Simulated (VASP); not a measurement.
# Li2O: zone-centre modes, functional by functional, part 3 of 3

Aim: the vibrations of Li2O at the zone centre, at several levels of theory. The starting structure is a measured crystal structure from the Crystallography Open Database.

VASP 6.6.1.

Results so far: LDA T2g 561.9 cm⁻¹; LDA at the measured cell T2g 510.4 cm⁻¹; PBEsol T2g 536.0 cm⁻¹; PBE T2g 521.5 cm⁻¹; PBEsol + D3(BJ) T2g 568.7 cm⁻¹.

### Step 8. Modes with r2SCAN + rVV10

Level of this step: r2SCAN with rVV10; plane waves and PAW (O, Li_sv) (VASP).

rVV10 adds a nonlocal correlation energy for dispersion. The cell comes from a relaxation at this level, not shown (23.67 Å³).

INCAR

```
SYSTEM = Li2O
PREC = Accurate
ENCUT = 650
EDIFF = 1E-08
NELM = 100
ISMEAR = 1
SIGMA = 0.15
LREAL = .FALSE.
ALGO = Normal
METAGGA = R2SCAN
LUSE_VDW = .TRUE.
IVDW_NL = 2
BPARAM = 11.95
CPARAM = 0.0093
LASPH = .TRUE.
NBANDS = 12
LORBIT = 11
LWAVE = .FALSE.
LCHARG = .FALSE.
KPAR = 4
IBRION = 6
NFREE = 2
POTIM = 0.015
NSW = 1
ISIF = 2
```

POSCAR

```
Li2O
1.0
    0.0000000000      2.2789401856      2.2789401856
    2.2789401856      0.0000000000      2.2789401856
    2.2789401856      2.2789401856      0.0000000000
O Li
1 2
Direct
    0.0000000000      0.0000000000      0.0000000000
    0.7500000000      0.7500000000      0.7500000000
    0.2500000000      0.2500000000      0.2500000000
```

KPOINTS

```
Automatic mesh
0
Gamma
14 14 14
0 0 0
```

The projector-augmented-wave data sets are O and Li_sv (PBE family, release 64).

The run is started by

```bash
$ mpirun -np 4 vasp_std
```

What it wrote:

```text
[banner, memory and clock lines left out]
running    4 mpi-ranks, on    1 nodes
[...]
|                                                                             |
|               ----> ADVICE to this user running VASP <----                  |
|                                                                             |
|     You have switched on vdW-DFT.                                           |
|     This routine was written and supplied by Jiri Klimes. We recommend      |
|     that you carefully read and cite the following publications:            |
|       J. Klimes, D.R. Bowler, A. Michelides                                 |
|          J. Phys.: Cond Matt. 22 022201 (2010)                              |
|       J. Klimes, D.R. Bowler, A. Michelides                                 |
|          Phys. Rev. B. 83, 195131 (2011)                                    |
|     and references therein.                                                 |
|                                                                             |

[...]
DAV:  19    -0.164825933057E+02   -0.38770E-07   -0.21868E-11  1336   0.416E-05    0.122E-06
Total rVV10 correction in eV:      0.3534192    12.0026962
Total rVV10 correction in eV:      0.3534192    12.0026962
Total rVV10 correction in eV:      0.3534192    12.0026962
Total rVV10 correction in eV:      0.3534192    12.0026962
DAV:  20    -0.164825933001E+02    0.55952E-08   -0.48707E-12  1328   0.185E-05
Total rVV10 correction in eV:      0.3534192    12.0026962
Total rVV10 correction in eV:      0.3534192    12.0026962
Total rVV10 correction in eV:      0.3534192    12.0026962
Total rVV10 correction in eV:      0.3534192    12.0026962
Total rVV10 correction in eV:      0.3534192    12.0026962
Total rVV10 correction in eV:      0.3534192    12.0026962
Total rVV10 correction in eV:      0.3534192    12.0026962
Total rVV10 correction in eV:      0.3534192    12.0026962
   1 F= -.16482593E+02 E0= -.16483093E+02  d E =0.149773E-02
[... from here on, the cycles between the ionic steps are left out ...]
   2 F= -.16481887E+02 E0= -.16482386E+02  d E =0.149813E-02
   3 F= -.16481887E+02 E0= -.16482386E+02  d E =0.149813E-02
   4 F= -.16482341E+02 E0= -.16482839E+02  d E =0.149152E-02
   5 F= -.16482337E+02 E0= -.16482834E+02  d E =0.149154E-02
 Finite differences progress:
  Degree of freedom:   2/  2
  Displacement:        2/  2
  Total:               4/  4
```

Run time: 14 min. Hardware: 4 MPI ranks of AMD EPYC 7R43, shared host; peak memory 1.5 GiB.

OUTCAR, selected parts (step 8):

```text
  Total       -0.0046999      0.0055283      0.0055283      0.0000000     -0.0142818      0.0000000
  in kB       -0.3181041      0.3741754      0.3741754      0.0000000     -0.9666394      0.0000000
  external PRESSURE =       0.1434156 kB  Pullay stress =       0.0000000 kB

 POSITION                                       TOTAL-FORCE (eV/Angst)
 -----------------------------------------------------------------------------------
      0.00000      0.00000      0.00000        -0.037968      0.000000      0.000000
      3.40341      3.41841      3.41841         0.055161      0.000000      0.000000
      1.13947      1.13947      1.13947        -0.017193      0.000000      0.000000
 -----------------------------------------------------------------------------------
    total drift:                               -0.054813     -0.000001     -0.000001

  FREE ENERGIE OF THE ION-ELECTRON SYSTEM (eV)
  ---------------------------------------------------
  free  energy   TOTEN  =       -16.4823369684 eV

  energy  without entropy=      -16.4838285054  energy(sigma->0) =      -16.48283415

[... 1 part as in an earlier step ...]

[... 2 further parts left out ...]
[key lines of the parts left out:]
E-fermi :   1.1768
```

Three frequencies should lie near zero, those of the translations, and here fewer than three do (the smallest in size are -33.5, -33.5 and -33.5 cm⁻¹), so no mode of this run is used. As printed, the frequencies run from -33.5 to 462.5 cm⁻¹, imaginary ones as negative numbers.

### Step 9. Comparison

```tsv
run	ended	T2g	T1u	method	core minutes
LDA	converged	561.9	487.9	perturbation theory	25.9
LDA at the measured cell	converged	510.4	418.3	perturbation theory	32.0
PBEsol	converged	536.0	456.6	perturbation theory	27.8
PBE	converged	521.5	437.6	perturbation theory	24.3
PBEsol + D3(BJ)	converged	568.7	501.8	finite displacements	7.8
r2SCAN	finished, not usable	-	-	finite displacements	53.6
r2SCAN + rVV10	finished, not usable	-	-	finite displacements	55.3
```

Modes are in cm⁻¹, degenerate ones as one, matched between runs by symmetry and order. A number in brackets counts the listed modes of one symmetry from the lowest. The symmetry labels come from an automatic analysis and can be wrong where levels nearly coincide. Core minutes are wall time times ranks of the run shown, on a shared host.

### Step 10. Summary of results

```
T2g, LDA                      : 561.9 cm⁻¹
T1u, LDA                      : 487.9 cm⁻¹
T2g, LDA at the measured cell : 510.4 cm⁻¹
T1u, LDA at the measured cell : 418.3 cm⁻¹
T2g, PBEsol                   : 536.0 cm⁻¹
T1u, PBEsol                   : 456.6 cm⁻¹
T2g, PBE                      : 521.5 cm⁻¹
T1u, PBE                      : 437.6 cm⁻¹
T2g, PBEsol + D3(BJ)          : 568.7 cm⁻¹
T1u, PBEsol + D3(BJ)          : 501.8 cm⁻¹
```

On the cells relaxed at each level, the T2g mode of Li2O, the highest of the listed ones in the run with LDA, lies between 522 cm⁻¹ (PBE) and 569 cm⁻¹ (PBEsol + D3(BJ)). On the cells relaxed at each level, the T1u mode of Li2O, the lowest of the listed ones in the run with LDA, lies between 438 cm⁻¹ (PBE) and 502 cm⁻¹ (PBEsol + D3(BJ)). Taking the measured cell, +8.6 % in volume, instead of the one relaxed with LDA moves T1u by -69.6 cm⁻¹. Some levels use perturbation theory and the others finite displacements, so their times can't be compared. The frequencies are harmonic, and the splitting of polar modes by their long-range field is left out. No result to use came from r2SCAN and r2SCAN + rVV10. Further runs on this material are not shown.

[Lines on the potential files, build, host, timing and source positions are cut from VASP's logs without a mark.]

[Logs are printed without paths, hosts, clocks, repeated set-up lines and the standing remarks that a program may print on its own settings, such as how far it seeks lower states.]

[Hosts, paths, dates, database ids (printed as entryN), source tags and the programs' standing remarks are cut or masked in the printed files.]
